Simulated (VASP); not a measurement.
# Band-edge properties of TlCl, part 2 of 2

Wanted: where the band edges of TlCl lie, how heavy the carriers are and how strain moves the gap. The start is a cell from a database of measured crystal structures.

VASP 6.6.1, plane waves and PAW; the level of theory is named at each step.

So far, least gap on mesh and path (eV): step 3 (bands on a dense mesh, LDA) 1.84; step 5 (bands with spin-orbit coupling, LDA, spin-orbit coupling) 1.49; step 8 (bands on the mesh of the strain series, LDA) 1.84.

The database entry behind the starting cell differs from later determinations by our own check (0.1 to 0.3 % short, probably kX units), so it need not match the best structure at ambient conditions.

**10. Bands of the strained cell, strain hydrostatic -0.5 %**

The gap is read at the strained, relaxed geometry.

INCAR reads:

```
SYSTEM = TlCl
PREC = Accurate
ENCUT = 400
EDIFF = 1E-06
NELM = 100
ISMEAR = 0
SIGMA = 0.02
LREAL = .FALSE.
ALGO = Normal
GGA = CA
NBANDS = 22
LORBIT = 11
LWAVE = .FALSE.
LCHARG = .FALSE.
KPAR = 4
ISIF = 2
```

POSCAR reads:

```
TlCl
1.0
    3.8148300000      0.0000000000      0.0000000000
    0.0000000000      3.8148300000      0.0000000000
    0.0000000000      0.0000000000      3.8148300000
Tl Cl
1 1
Direct
    0.0000000000      0.0000000000      0.0000000000
    0.5000000000      0.5000000000      0.5000000000
```

KPOINTS reads:

```
Automatic mesh
0
Gamma
8 8 8
0 0 0
```

KPOINTS_OPT reads:

```
Line mode
16
Line-mode
Reciprocal
  0.00000000   0.00000000   0.00000000 GAMMA
  0.00000000   0.50000000   0.00000000 X

  0.00000000   0.50000000   0.00000000 X
  0.50000000   0.50000000   0.00000000 M

  0.50000000   0.50000000   0.00000000 M
  0.00000000   0.00000000   0.00000000 GAMMA

  0.00000000   0.00000000   0.00000000 GAMMA
  0.50000000   0.50000000   0.50000000 R

  0.50000000   0.50000000   0.50000000 R
  0.00000000   0.50000000   0.00000000 X

  0.50000000   0.50000000   0.00000000 M
  0.50000000   0.50000000   0.50000000 R
```

PAW data sets: Tl_d and Cl (LDA family, release 64).

On the command line:

```sh
mpirun -np 4 vasp_std
```

Run time: 8 s. Hardware: 4 MPI ranks of Intel Xeon 6975P-C (Granite Rapids), shared host; peak memory 0.65 GiB; 26 s of CPU time.

This step gave:

```yaml
bands: 22
fermi_energy: 2.769 eV
pressure: -2.888 GPa
least_gap_on_mesh_and_path: 1.805 eV
least_direct_gap_on_mesh_and_path: 1.805 eV
```

The electronic bands at the labelled points (eV, zero at the valence-band top; v1 is the highest filled band, c1 the lowest empty one):

```tsv
point	v4	v3	v2	v1	c1	c2	c3	c4
Γ	-4.72	-1.61	-1.61	-1.61	7.57	7.57	7.70	7.70
0.47 of the way	-5.17	-1.41	-1.41	-1.16	4.50	7.10	7.10	7.89
X	-5.66	-1.14	-1.14	0.00	1.80	6.38	6.38	8.51
0.53 of the way	-5.00	-2.45	-1.21	-1.12	3.43	5.21	7.21	9.06
M	-3.51	-3.17	-3.17	-1.10	4.73	4.73	8.19	8.35
0.47 of the way	-5.06	-2.51	-1.23	-0.54	3.77	5.36	7.14	9.22
Γ	-4.72	-1.61	-1.61	-1.61	7.57	7.57	7.70	7.70
0.53 of the way	-4.69	-2.11	-2.11	-0.78	4.40	4.40	5.23	10.58
R	-2.23	-2.11	-2.11	-2.11	2.25	2.25	2.25	12.66
0.47 of the way	-4.33	-2.37	-1.73	-1.44	3.54	3.60	5.88	10.35
X	-5.66	-1.14	-1.14	0.00	1.80	6.38	6.38	8.51
jump to M	-3.51	-3.17	-3.17	-1.10	4.73	4.73	8.19	8.35
0.47 of the way	-3.08	-2.76	-2.76	-1.60	3.58	3.58	4.89	9.78
R	-2.23	-2.11	-2.11	-2.11	2.25	2.25	2.25	12.66
```

Of the projections kept (Tl, Cl), the largest for each band there; the rest of the weight can lie on other orbitals:

```tsv
point	v4	v3	v2	v1	c1	c2	c3	c4
Γ	Tl 0.86	Cl 0.96	Cl 0.96	Cl 0.96	Tl 1.00	Tl 1.00	Tl 0.79	Tl 0.79
X	Tl 0.75	Cl 0.98	Cl 0.98	Cl 0.64	Tl 0.79	Tl 1.00	Tl 1.00	-
M	Tl 1.00	Cl 0.89	Cl 0.89	Cl 1.00	Tl 0.54	Tl 0.54	Tl 0.59	Tl 1.00
Γ	Tl 0.86	Cl 0.96	Cl 0.96	Cl 0.96	Tl 1.00	Tl 1.00	Tl 0.79	Tl 0.79
R	Tl 1.00	Cl 0.94	Cl 0.94	Cl 0.94	Tl 1.00	Tl 1.00	Tl 1.00	Cl 0.68
X	Tl 0.75	Cl 0.98	Cl 0.98	Cl 0.64	Tl 0.79	Tl 1.00	Tl 1.00	-
```

On this path the gap is direct, 1.80 eV, with the valence top at X and the conduction bottom at X.

**11. Strained cell, atoms relaxed, strain hydrostatic 0.5 %**

Edit INCAR of step 10 so:

```diff
@@ -10,3 +10,3 @@
 GGA = CA
-NBANDS = 22
+NBANDS = 16
 LORBIT = 11
@@ -15,2 +15,5 @@
 KPAR = 4
+IBRION = 2
+NSW = 30
 ISIF = 2
+EDIFFG = -0.003
```

POSCAR reads:

```
TlCl
1.0
    3.8531700000      0.0000000000      0.0000000000
    0.0000000000      3.8531700000      0.0000000000
    0.0000000000      0.0000000000      3.8531700000
Tl Cl
1 1
Direct
    0.0000000000      0.0000000000      0.0000000000
    0.5000000000      0.5000000000      0.5000000000
```

KPOINTS is that of step 10.

On the command line:

```sh
mpirun -np 4 vasp_std
```

Run time: 3 s. Hardware: 4 MPI ranks; peak memory 0.55 GiB.

The forces vanish from the start, and no atom moves.

**12. Bands of the strained cell, strain hydrostatic 0.5 %**

Edit INCAR of step 11 so:

```diff
@@ -10,3 +10,3 @@
 GGA = CA
-NBANDS = 16
+NBANDS = 22
 LORBIT = 11
@@ -15,5 +15,2 @@
 KPAR = 4
-IBRION = 2
-NSW = 30
 ISIF = 2
-EDIFFG = -0.003
```

POSCAR is that of step 11.

KPOINTS is that of step 11.

KPOINTS_OPT is that of step 10.

On the command line:

```sh
mpirun -np 4 vasp_std
```

It took 7.8 s on 4 MPI ranks; peak memory 0.64 GiB; 26 s of CPU time.

Electronic bands along the path, in eV, zero at the valence-band top; v1 is the highest filled band, c1 the lowest empty one:

```tsv
point	v4	v3	v2	v1	c1	c2	c3	c4
Γ	-4.65	-1.47	-1.47	-1.47	7.58	7.58	7.58	7.64
0.53 of the way	-5.12	-1.23	-1.23	-0.94	4.01	6.92	6.92	8.06
X	-5.48	-1.03	-1.03	0.00	1.88	6.37	6.37	8.62
0.47 of the way	-4.98	-2.09	-1.01	-0.90	3.18	5.34	6.99	9.11
M	-3.46	-2.96	-2.96	-0.98	4.71	4.71	8.19	8.23
0.47 of the way	-4.91	-2.32	-1.11	-0.50	3.80	5.32	7.09	9.27
Γ	-4.65	-1.47	-1.47	-1.47	7.58	7.58	7.58	7.64
0.47 of the way	-4.74	-1.89	-1.89	-0.50	4.88	4.88	5.09	10.33
R	-2.26	-1.96	-1.96	-1.96	2.36	2.36	2.36	12.50
0.47 of the way	-4.19	-2.19	-1.59	-1.37	3.57	3.67	5.82	10.30
X	-5.48	-1.03	-1.03	0.00	1.88	6.37	6.37	8.62
jump to M	-3.46	-2.96	-2.96	-0.98	4.71	4.71	8.19	8.23
0.47 of the way	-3.04	-2.57	-2.57	-1.46	3.62	3.62	4.89	9.74
R	-2.26	-1.96	-1.96	-1.96	2.36	2.36	2.36	12.50
```

Of the projections kept (Tl, Cl), the largest for each band there; the rest of the weight can lie on other orbitals:

```tsv
point	v4	v3	v2	v1	c1	c2	c3	c4
Γ	Tl 0.87	Cl 0.97	Cl 0.97	Cl 0.97	Tl 0.80	Tl 0.80	Tl 0.80	Tl 1.00
X	Tl 0.76	Cl 0.98	Cl 0.98	Cl 0.65	Tl 0.80	Tl 1.00	Tl 1.00	-
M	Tl 1.00	Cl 0.89	Cl 0.89	Cl 1.00	Tl 0.54	Tl 0.54	Tl 0.59	Tl 1.00
Γ	Tl 0.87	Cl 0.97	Cl 0.97	Cl 0.97	Tl 0.80	Tl 0.80	Tl 0.80	Tl 1.00
R	Tl 1.00	Cl 0.95	Cl 0.95	Cl 0.95	Tl 1.00	Tl 1.00	Tl 1.00	Cl 0.69
X	Tl 0.76	Cl 0.98	Cl 0.98	Cl 0.65	Tl 0.80	Tl 1.00	Tl 1.00	-
```

The path shows a direct gap of 1.88 eV (valence top at X, conduction bottom at X).

**13. Strained cell, atoms relaxed, strain along x -0.5 %**

Edit INCAR of step 12 so:

```diff
@@ -10,3 +10,3 @@
 GGA = CA
-NBANDS = 22
+NBANDS = 16
 LORBIT = 11
@@ -15,2 +15,5 @@
 KPAR = 4
+IBRION = 2
+NSW = 30
 ISIF = 2
+EDIFFG = -0.003
```

POSCAR reads:

```
TlCl
1.0
    3.8148300000      0.0000000000      0.0000000000
    0.0000000000      3.8340000000      0.0000000000
    0.0000000000      0.0000000000      3.8340000000
Tl Cl
1 1
Direct
    0.0000000000      0.0000000000      0.0000000000
    0.5000000000      0.5000000000      0.5000000000
```

KPOINTS is that of step 12.

On the command line:

```sh
mpirun -np 4 vasp_std
```

Wall time 5 s (4 MPI ranks); peak memory 0.64 GiB.

The run keeps the 16 symmetry operations of its start, so it cannot find a distortion of lower symmetry.

The forces vanish from the start, and no atom moves.

**14. Bands of the strained cell, strain along x -0.5 %**

Edit INCAR of step 13 so:

```diff
@@ -10,3 +10,3 @@
 GGA = CA
-NBANDS = 16
+NBANDS = 22
 LORBIT = 11
@@ -15,5 +15,2 @@
 KPAR = 4
-IBRION = 2
-NSW = 30
 ISIF = 2
-EDIFFG = -0.003
```

POSCAR is that of step 13.

KPOINTS is that of step 13.

KPOINTS_OPT reads:

```
Line mode
16
Line-mode
Reciprocal
  0.00000000   0.00000000   0.00000000 GAMMA
  0.00000000   0.00000000   0.50000000 X

  0.00000000   0.00000000   0.50000000 X
  0.00000000   0.50000000   0.50000000 M

  0.00000000   0.50000000   0.50000000 M
  0.00000000   0.00000000   0.00000000 GAMMA

  0.00000000   0.00000000   0.00000000 GAMMA
  0.50000000   0.00000000   0.00000000 Z

  0.50000000   0.00000000   0.00000000 Z
  0.50000000   0.00000000   0.50000000 R

  0.50000000   0.00000000   0.50000000 R
  0.50000000   0.50000000   0.50000000 A

  0.50000000   0.50000000   0.50000000 A
  0.50000000   0.00000000   0.00000000 Z

  0.00000000   0.00000000   0.50000000 X
  0.50000000   0.00000000   0.50000000 R

  0.00000000   0.50000000   0.50000000 M
  0.50000000   0.50000000   0.50000000 A
```

On the command line:

```sh
mpirun -np 4 vasp_std
```

It took 13 s on 4 MPI ranks; peak memory 0.83 GiB.

Within 0.02 Å the cell has space group Pm-3m; at a tight tolerance a small distortion makes it P4/mmm.

**15. Strained cell, atoms relaxed, strain along x 0.5 %**

Edit INCAR of step 14 so:

```diff
@@ -10,3 +10,3 @@
 GGA = CA
-NBANDS = 22
+NBANDS = 16
 LORBIT = 11
@@ -15,2 +15,5 @@
 KPAR = 4
+IBRION = 2
+NSW = 30
 ISIF = 2
+EDIFFG = -0.003
```

Edit POSCAR of step 14 so:

```diff
@@ -2,3 +2,3 @@
 1.0
-    3.8148300000      0.0000000000      0.0000000000
+    3.8531700000      0.0000000000      0.0000000000
     0.0000000000      3.8340000000      0.0000000000
```

KPOINTS is that of step 14.

On the command line:

```sh
mpirun -np 4 vasp_std
```

Elapsed: 5 s, on 4 MPI ranks; peak memory 0.64 GiB; 16 s of CPU time.

The forces vanish from the start, and no atom moves.

**16. Bands of the strained cell, strain along x 0.5 %**

Edit INCAR of step 15 so:

```diff
@@ -10,3 +10,3 @@
 GGA = CA
-NBANDS = 16
+NBANDS = 22
 LORBIT = 11
@@ -15,5 +15,2 @@
 KPAR = 4
-IBRION = 2
-NSW = 30
 ISIF = 2
-EDIFFG = -0.003
```

POSCAR is that of step 15.

KPOINTS is that of step 15.

KPOINTS_OPT is that of step 14.

On the command line:

```sh
mpirun -np 4 vasp_std
```

The job ended after 13 s (4 MPI ranks; peak memory 0.81 GiB; 43 s of CPU time).

The run ends at a pressure of -3.32 GPa.

**17. Deformation of the gap**

This step: gap under strain, LDA; plane waves and PAW (VASP 6.6.1).

The slopes are differences of the gaps above.

This step runs nothing: it gathers the runs above.

Linear strain along the axis, or along all three; slopes differ where strain splits an edge or moves it to another point. Gap under strain:

```tsv
strain	gap at -0.5 % (eV)	gap unstrained (eV)	gap at +0.5 % (eV)	slope under compression (eV per unit strain)	slope under tension (eV per unit strain)
hydrostatic	1.805	1.842	1.877	7.4	7.12
along x	1.806	1.842	1.837	7.2	-0.88
```

**18. Orbitals for bands with HSE06**

This step: PBE; plane waves and PAW (Tl_d, Cl) (VASP 6.6.1).

The hybrid starts from PBE orbitals, which saves many expensive cycles.

INCAR reads:

```
SYSTEM = TlCl
PREC = Accurate
ENCUT = 400
EDIFF = 1E-05
NELM = 100
ISMEAR = 0
SIGMA = 0.02
LREAL = .FALSE.
ALGO = Normal
GGA = PE
NBANDS = 16
LORBIT = 11
LWAVE = .TRUE.
LCHARG = .FALSE.
KPAR = 4
```

Edit POSCAR of step 16 so:

```diff
@@ -2,3 +2,3 @@
 1.0
-    3.8531700000      0.0000000000      0.0000000000
+    3.8340000000      0.0000000000      0.0000000000
     0.0000000000      3.8340000000      0.0000000000
```

KPOINTS reads:

```
Automatic mesh
0
Gamma
4 4 4
0 0 0
```

On the command line:

```sh
mpirun -np 4 vasp_std
```

Run time: 2 s. Hardware: 4 MPI ranks; peak memory 0.56 GiB.

The PAW data sets were made with LDA, a small mismatch for this functional.

A gap read on the k-mesh alone can miss the band edges.

This step gave:

| Quantity | Value |
| --- | --- |
| bands | 16 |
| irreducible k-points | 10 |
| symmetry operations | 48 |
| free energy (TOTEN) | -5.994 eV |
| Fermi energy | 2.857 eV |
| pressure | 1.190 GPa |
| conduction bottom at k | 0.5, 0, 0 |
| least direct gap at k | 0.5, 0, 0 |
| gap on the k-mesh | 2.080 eV |
| least direct gap on the k-mesh | 2.080 eV |

At this level the gap is 2.08 eV on the k-mesh of the self-consistent run, which can miss the band edges.

**19. Bands with HSE06**

This step: HSE06; plane waves and PAW (Tl_d, Cl) (VASP 6.6.1).

A quarter of screened exact exchange corrects much of the semilocal gap error; its cost forces a coarser mesh.

INCAR reads:

```
SYSTEM = TlCl
PREC = Accurate
ENCUT = 400
EDIFF = 1E-06
NELM = 100
ISMEAR = 0
SIGMA = 0.02
LREAL = .FALSE.
ALGO = Normal
LHFCALC = .TRUE.
AEXX = 0.25
GGA = PE
HFSCREEN = 0.2
LASPH = .TRUE.
NBANDS = 16
PRECFOCK = Fast
LORBIT = 11
LWAVE = .FALSE.
LCHARG = .FALSE.
KPAR = 4
ISIF = 2
```

POSCAR is that of step 18.

KPOINTS is that of step 18.

KPOINTS_OPT reads:

```
Line mode
8
Line-mode
Reciprocal
  0.00000000   0.00000000   0.00000000 GAMMA
  0.00000000   0.50000000   0.00000000 X

  0.00000000   0.50000000   0.00000000 X
  0.50000000   0.50000000   0.00000000 M

  0.50000000   0.50000000   0.00000000 M
  0.00000000   0.00000000   0.00000000 GAMMA

  0.00000000   0.00000000   0.00000000 GAMMA
  0.50000000   0.50000000   0.50000000 R

  0.50000000   0.50000000   0.50000000 R
  0.00000000   0.50000000   0.00000000 X

  0.50000000   0.50000000   0.00000000 M
  0.50000000   0.50000000   0.50000000 R
```

The run starts from files that an earlier step left in the folder.

On the command line:

```sh
mpirun -np 4 vasp_std
```

Run time: 67 s. Hardware: 4 MPI ranks; peak memory 1 GiB; 3.9 min of CPU time.

The k-mesh is coarse for exact exchange; levels may shift by about 0.1 eV on a finer one.

This step gave:

| Quantity | Value |
| --- | --- |
| SCF cycles | 9 |
| free energy (TOTEN) | -7.209 eV |
| Fermi energy | 2.369 eV |
| pressure | 0.8606 GPa |
| least gap on mesh and path | 2.863 eV |
| least direct gap on mesh and path | 2.863 eV |
| valence top at k | 0, 0.5, 0 |
| least direct gap at k | 0, 0.5, 0 |

Electronic bands along the path, in eV, zero at the valence-band top; v1 is the highest filled band, c1 the lowest empty one:

```tsv
point	v4	v3	v2	v1	c1	c2	c3	c4
Γ	-4.71	-1.90	-1.90	-1.90	8.77	8.77	9.00	9.00
0.43 of the way	-5.22	-1.73	-1.73	-1.35	5.89	8.46	8.46	9.06
X	-5.91	-1.45	-1.45	0.00	2.86	7.62	7.62	9.79
0.57 of the way	-5.07	-2.80	-1.41	-1.38	4.63	6.27	8.60	10.30
M	-3.44	-3.44	-3.38	-1.39	5.84	5.84	9.42	9.70
0.57 of the way	-5.21	-2.53	-1.62	-0.67	5.43	6.82	8.41	10.16
Γ	-4.71	-1.90	-1.90	-1.90	8.77	8.77	9.00	9.00
0.43 of the way	-5.06	-2.30	-2.30	-0.56	6.28	6.28	6.28	11.45
R	-2.46	-2.46	-2.46	-2.03	3.33	3.33	3.33	14.10
0.57 of the way	-4.96	-2.45	-1.89	-1.13	4.47	5.36	7.89	11.23
X	-5.91	-1.45	-1.45	0.00	2.86	7.62	7.62	9.79
jump to M	-3.44	-3.44	-3.38	-1.39	5.84	5.84	9.42	9.70
0.43 of the way	-3.10	-3.10	-2.98	-1.85	4.79	4.79	6.39	10.84
R	-2.46	-2.46	-2.46	-2.03	3.33	3.33	3.33	14.10
```

Of the projections kept (Tl, Cl), the largest for each band there; the rest of the weight can lie on other orbitals:

```tsv
point	v4	v3	v2	v1	c1	c2	c3	c4
Γ	Tl 0.88	Cl 0.97	Cl 0.97	Cl 0.97	Tl 1.00	Tl 1.00	Tl 0.81	Tl 0.81
X	Tl 0.70	Cl 0.98	Cl 0.98	Cl 0.60	Tl 0.80	Tl 1.00	Tl 1.00	-
M	Cl 0.91	Cl 0.91	Tl 1.00	Cl 1.00	Tl 0.58	Tl 0.58	Tl 0.58	Tl 1.00
Γ	Tl 0.88	Cl 0.97	Cl 0.97	Cl 0.97	Tl 1.00	Tl 1.00	Tl 0.81	Tl 0.81
R	Cl 0.95	Cl 0.95	Cl 0.95	Tl 1.00	Tl 1.00	Tl 1.00	Tl 1.00	Cl 0.69
X	Tl 0.70	Cl 0.98	Cl 0.98	Cl 0.60	Tl 0.80	Tl 1.00	Tl 1.00	-
```

At this level the gap is 2.86 eV.

**20. Results**

* gap, LDA: 1.84 eV
* gap with spin-orbit coupling: 1.49 eV
* gap, HSE06 without spin-orbit coupling: 2.86 eV
* electron masses, over edge bands and x, y, z, with spin-orbit coupling: 0.31 to 0.31 electron masses
* hole masses, over edge bands and x, y, z, with spin-orbit coupling: 0.23 to 0.57 electron masses
* mean electronic dielectric constant: 5.64

In this Pm-3m structure, which need not be the stable phase, the LDA gap is 1.84 eV and direct. Spin-orbit coupling changes the gap by -0.35 eV. HSE06, on a coarser mesh, gives 2.86 eV, 1.02 eV more. The two step lengths give masses within 1 % of each other, so the edges are near parabolic along x, y and z; other directions were not tested. Stretching all axes by 0.5 % moves the gap by +36 meV. Where a small direct gap sets a mass, a semilocal functional that makes the gap too small makes the mass too light; phonons, excitons and temperature are left out.

[Lines on the potential files, build, host, timing and source positions are cut from VASP's logs without a mark.]

[Logs are printed without paths, hosts, clocks, repeated set-up lines and the standing remarks that a program may print on its own settings, such as how far it seeks lower states.]

[Hosts, paths, dates, database ids (printed as entryN), source tags and the programs' standing remarks are cut or masked in the printed files.]

[In band tables of VASP the shares of atoms and orbitals are scaled to a sum of 1 inside the atoms' spheres.]
